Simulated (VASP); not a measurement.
# Co2Ge (P6_3/mmc) in VASP: a series of runs

Runs on Co2Ge. Level: PBEsol. Tasks: single point.

All numbers are computed with VASP 6.6.1; they aren't measurements. Logs are shortened: lines on timing, memory, paths and dates and some standing lists are left out, and cuts for length are marked.

## (1) The cell of the first run

It takes space group P6_3/mmc (No. 194, hexagonal). Conventional cell: a = 3.932 Å, b = 3.932 Å, c = 4.907 Å, α = 90.00°, β = 90.00°, γ = 120.00°. Co (site symmetry -6m2) has 5 Ge at 2.27 to 2.45 Å and 6 Co at 2.58 Å within 3.0 Å. Co (site symmetry -3m) has 8 Co at 2.45 to 2.58 Å and 6 Ge at 2.58 Å within 3.2 Å. Within 3.0 Å of Ge (site symmetry -6m2) lie 11 Co at 2.27 to 2.58 Å.

## (2) Single point, PBEsol

INCAR

```
SYSTEM = Co2Ge
PREC = Accurate
ENCUT = 520
EDIFF = 1E-6
ISMEAR = 0
SIGMA = 0.1
LREAL = .FALSE.
LASPH = .TRUE.
NELM = 80
ALGO = Fast
ISIF = 2
LWAVE = .FALSE.
LCHARG = .TRUE.
GGA = PS
LELF = .TRUE.
LVHAR = .TRUE.
NBANDS = 41
```

KPOINTS

```
Automatic mesh
0
G
  12 12 8
  0 0 0
```

POSCAR

```
Co2Ge
1.0
    3.9319706016      0.0000000000      0.0000000000
   -1.9659853008      3.4051864279      0.0000000000
    0.0000000000      0.0000000000      4.9065497858
Co Ge
4 2
Direct
    0.6666666667      0.3333333333      0.2500000000
    0.0000000000      0.0000000000      0.5000000000
    0.0000000000      0.0000000000      0.0000000000
    0.3333333333      0.6666666667      0.7500000000
    0.3333333333      0.6666666667      0.2500000000
    0.6666666667      0.3333333333      0.7500000000
```

Potentials or basis: VASP PAW PBE potentials, release 64 (Co, Ge_d).

Started as:

```console
> cat potpaw_PBE.64/Co/POTCAR potpaw_PBE.64/Ge_d/POTCAR > POTCAR
> mpirun -np 1 vasp_std > vasp.out
```

OUTCAR:

```text
SYSTEM = Co2Ge
   PREC = Accurate
   ENCUT = 520
   EDIFF = 1E-6
   ISMEAR = 0
   LREAL = .FALSE.
   LASPH = .TRUE.
   NELM = 80
   ISIF = 2
   GGA = PS

 ion  position               nearest neighbor table
   1  0.667  0.333  0.250-   5 2.27   5 2.27   5 2.27   6 2.45   6 2.45   2 2.58   3 2.58   2 2.58
                             3 2.58   2 2.58   3 2.58
   2  0.000  0.000  0.500-   3 2.45   3 2.45   4 2.58   5 2.58   6 2.58   1 2.58   4 2.58   5 2.58
                             1 2.58   6 2.58   1 2.58   6 2.58   4 2.58   5 2.58
   3  0.000  0.000  0.000-   2 2.45   2 2.45   4 2.58   5 2.58   6 2.58   1 2.58   4 2.58   5 2.58
                             1 2.58   6 2.58   1 2.58   6 2.58   4 2.58   5 2.58
   4  0.333  0.667  0.750-   6 2.27   6 2.27   6 2.27   5 2.45   5 2.45   2 2.58   3 2.58   3 2.58
                             2 2.58   3 2.58   2 2.58
   5  0.333  0.667  0.250-   1 2.27   1 2.27   1 2.27   4 2.45   4 2.45   3 2.58   2 2.58   3 2.58
                             2 2.58   3 2.58   2 2.58
   6  0.667  0.333  0.750-   4 2.27   4 2.27   4 2.27   1 2.45   1 2.45   3 2.58   2 2.58   2 2.58
                             3 2.58   2 2.58   3 2.58

  LATTYP: Found a hexagonal cell.
 ALAT       =     3.9319706016
 C/A-ratio  =     1.2478602418

  Lattice vectors:

 A1 = (   3.9319706016,   0.0000000000,   0.0000000000)
 A2 = (  -1.9659853008,   3.4051864279,   0.0000000000)
 A3 = (   0.0000000000,   0.0000000000,   4.9065497858)

Analysis of symmetry for initial positions (statically):
=====================================================================
 Subroutine PRICEL returns:
 Original cell was already a primitive cell.

 Routine SETGRP: Setting up the symmetry group for a
 hexagonal supercell.

 Subroutine GETGRP returns: Found 24 space group operations
 (whereof 12 operations were pure point group operations)
 out of a pool of 24 trial point group operations.

The static configuration has the point symmetry D_3d.
 The point group associated with its full space group is D_6h.

Analysis of symmetry for dynamics (positions and initial velocities):
=====================================================================
 Subroutine PRICEL returns:
 Original cell was already a primitive cell.

 Routine SETGRP: Setting up the symmetry group for a
 hexagonal supercell.

 Subroutine GETGRP returns: Found 24 space group operations
 (whereof 12 operations were pure point group operations)
[... 109 lines left out ...]
   ENCUT  =  520.0 eV  38.22 Ry    6.18 a.u.   7.31  7.31  9.12*2*pi/ulx,y,z
   NELM   =     80;   NELMIN=  2; NELMDL= -5     # of ELM steps
   EDIFF  = 0.1E-05   stopping-criterion for ELM
   LREAL  =      F    real-space projection
   EDIFFG = 0.1E-04   stopping-criterion for IOM
   NSW    =      0    number of steps for IOM
   IBRION =     -1    ionic relax: 0-MD 1-quasi-New 2-CG
   NFREE  =      0    steps in history (QN), initial steepest desc. (CG)
   ISIF   =      2    stress and relaxation
   ISYM   =      2    0-nonsym 1-usesym 2-fastsym
   POTIM  = 0.5000    time-step for ionic-motion
   TEBEG  =    0.0;   TEEND  =   0.0 temperature during run
   PSTRESS=    0.0 pullay stress
   NELECT =      64.0000    total number of electrons
   NUPDOWN=      -1.0000    fix difference up-down
   EMIN   =  10.00;   EMAX   =-10.00  energy-range for DOS
   EFERMI =   0.00;   METHOD = LEGACY
   ISMEAR =     0;   SIGMA  =   0.10  broadening in eV -4-tet -1-fermi 0-gaus
   EFERMI_NEDOS =   21; number of points for ismear=-14 and -15
   IALGO  =     68    algorithm
   IMIX   =      4    mixing-type and parameters
     AMIX     =   0.40;   BMIX     =  1.00
     AMIX_MAG =   1.60;   BMIX_MAG =  1.00
  volume/ion in A,a.u.               =      10.95        73.89
  Fermi-wavevector in a.u.,A,eV,Ry     =   1.622902  3.066841 35.835185  2.633812
  Thomas-Fermi vector in A             =   2.716440
   LORBIT       =      0    0 simple, 1 ext, 2 COOP (PROOUT), +10 PAW based schemes
   GGA     = PS    functional components
   LHFCALC =     F    Hartree Fock is set to
   AEXX    =    0.0000 exact exchange contribution
   IVDW    =     0    specifies the selected vdW correction
   LEPSILON=     F    determine dielectric tensor
   LRPA    =     F    only Hartree local field effects (RPA)
 non-spin polarized calculation
 RMM-DIIS sequential band-by-band and
 Gauss-broadening in eV      SIGMA  =   0.10
  energy-cutoff  :      520.00
  volume of cell :       65.69
 maximum number of plane-waves:      1813
 NGX is ok and might be reduce to    30
   NGX = 15   NGY = 15   NGZ = 19

 number of electron      64.0000011 magnetization

 Free energy of the ion-electron system (eV)
  ---------------------------------------------------
  ext. energy  EPLUGINS =         0.00000000
  ---------------------------------------------------
  free energy    TOTEN  =       -41.82759314 eV

  energy without entropy =      -41.79727795  energy(sigma->0) =      -41.81243555

 E-fermi :  11.0240     XC(G=0): -13.8376

 val. band max:       11.0176714706   @ k =   0.3333   0.2500   0.5000
 cond. band min:      11.0261473259   @ k =   0.2500   0.0000   0.2500
 fundamental gap:      0.0084758553
 Fermi energy:        11.0239727520

 k-point     1 :       0.0000    0.0000    0.0000
  band No.  band energies     occupation
      1     -13.3593      2.00000
      2     -13.3502      2.00000
      3     -13.3266      2.00000
      4     -13.3266      2.00000
      5     -13.2881      2.00000
      6     -13.2881      2.00000
[... 1045 lines left out ...]
     40      17.0557      0.00000
     41      19.4458      0.00000

 [... further k-points ...]
[... 5 lines left out ...]
  --------------------------------------------------------------------------------------
  -------------------------------------------------------------------------------------
  Total        1.3241355      1.3241355      1.2400877      0.0000000     -0.0000000      0.0000000
  in kB       32.2935385     32.2935385     30.2437474      0.0000000     -0.0000000      0.0000000
  external PRESSURE =      31.6102748 kB  Pullay stress =       0.0000000 kB

 VOLUME and BASIS-vectors are now :
 -----------------------------------------------------------------------------
  energy-cutoff  :      520.00
  volume of cell :       65.69
      direct lattice vectors                 reciprocal lattice vectors
     3.931970602  0.000000000  0.000000000     0.254325401  0.146834839  0.000000000
    -1.965985301  3.405186428  0.000000000     0.000000000  0.293669677  0.000000000
     0.000000000  0.000000000  4.906549786     0.000000000  0.000000000  0.203809203

 POSITION                                       TOTAL-FORCE (eV/Angst)
 -----------------------------------------------------------------------------------
      1.96599      1.13506      1.22664        -0.000000      0.000000      0.000000
      0.00000      0.00000      2.45327        -0.000000      0.000000      0.000000
      0.00000      0.00000      0.00000        -0.000000      0.000000      0.000000
     -0.00000      2.27012      3.67991         0.000000     -0.000000      0.000000
     -0.00000      2.27012      1.22664        -0.000000     -0.000000      0.000000
      1.96599      1.13506      3.67991         0.000000      0.000000      0.000000
 -----------------------------------------------------------------------------------
    total drift:                               -0.000000      0.000000      0.000000

  FREE ENERGIE OF THE ION-ELECTRON SYSTEM (eV)
  ---------------------------------------------------
  free  energy   TOTEN  =       -41.8275931414 eV

  energy  without entropy=      -41.7972779526  energy(sigma->0) =      -41.81243555
```

stdout:

```text
POSCAR found type information on POSCAR CoGe
 POSCAR found :  2 types and       6 ions
 scaLAPACK will be used
 -----------------------------------------------------------------------------
|                                                                             |
|                                                                             |
|     You enforced a specific xc type in the INCAR file but a different       |
|     I HOPE YOU KNOW WHAT YOU ARE DOING!                                     |
|                                                                             |
 -----------------------------------------------------------------------------

 LDA part: xc-table for (Slater+PW92), standard interpolation
 POSCAR, INCAR and KPOINTS ok, starting setup
 FFT: planning ... GRIDC
 FFT: planning ... GRID_SOFT
 FFT: planning ... GRID
 WAVECAR not read
 entering main loop
WARNING in EDDRMM: call to ZHEGV failed, returncode =   8  4     24
WARNING in EDDRMM: call to ZHEGV failed, returncode =   8  4     39
WARNING in EDDRMM: call to ZHEGV failed, returncode =   6  3     36
```

Run time: 3.1 min. Hardware: 1 thread of Intel Xeon 6975P-C (Granite Rapids), shared host; peak memory 0.32 GiB.

What came out:

```
Free energy            : -41.8276 eV
Pressure               : 3.2 GPa
Band gap on the k mesh : zero (band 32 reaches 11.34 eV, above the bottom of band 33 at 10.67 eV)
```

Caveat: the PAW data sets were made with another functional, which shifts forces and pressure a little. Spin polarisation is off, so any magnetic state and its effect on volume and gap are missing.

## (3) Single point, PBEsol

This run uses another cell than the first one, of 11.09 Å³/atom, 1.013 times its volume.

INCAR

```
SYSTEM = Co2Ge
  PREC = Accurate
  ENCUT = 520
  EDIFF = 1E-6
  ISMEAR = 0
  SIGMA = 0.1
  LREAL = .FALSE.
  LASPH = .TRUE.
  NELM = 60
  ALGO = Fast
  ISIF = 2
  LWAVE = .FALSE.
  LCHARG = .TRUE.
  GGA = PS
  LELF = .TRUE.
  LVHAR = .TRUE.
  NBANDS = 41
```

KPOINTS is that of step 2.

Edit POSCAR of step 2 so:

```diff
@@ -2,5 +2,5 @@
 1.0
-    3.9319706016      0.0000000000      0.0000000000
-   -1.9659853008      3.4051864279      0.0000000000
-    0.0000000000      0.0000000000      4.9065497858
+    3.9474182878      0.0000000000      0.0000000000
+   -1.9737091439      3.4185645166      0.0000000000
+    0.0000000000      0.0000000000      4.9315108740
 Co Ge
```

Potentials or basis: VASP PAW PBE potentials, release 64 (Co, Ge_d).

Started as:

```console
> cat potpaw_PBE.64/Co/POTCAR potpaw_PBE.64/Ge_d/POTCAR > POTCAR
> mpirun -np 1 vasp_std > vasp.out
```

It took 3.8 min on 1 thread of Intel Xeon 6975P-C (Granite Rapids), shared host; peak memory 0.32 GiB.

It converged, with:

```
Free energy            : -41.8362 eV
Pressure               : 0.1 GPa
Band gap on the k mesh : zero (band 32 reaches 11.14 eV, above the bottom of band 33 at 10.48 eV)
```

Stress tensor (GPa, compression positive):
```
 0.15  0.00  0.00
 0.00  0.15  0.00
 0.00  0.00 -0.01
```

Levels at points of the mesh, in eV from the Fermi level:
```tsv
k point	band 29	band 30	band 31	band 32	band 33	band 34	band 35	band 36
(0.00, 0.00, 0.00)	-0.38	-0.15	0.31	0.31	1.03	3.03	3.58	3.75
(0.50, 0.00, 0.00)	-0.60	-0.49	-0.46	-0.32	-0.16	0.23	0.34	1.78
(0.00, 0.00, 0.50)	-0.30	-0.30	-0.30	-0.30	2.30	2.30	4.21	4.21
(0.50, 0.00, 0.50)	-0.75	-0.75	-0.38	-0.38	0.02	0.02	1.85	1.85
```

Caveat: the PAW data sets were made with another functional, which shifts forces and pressure a little.
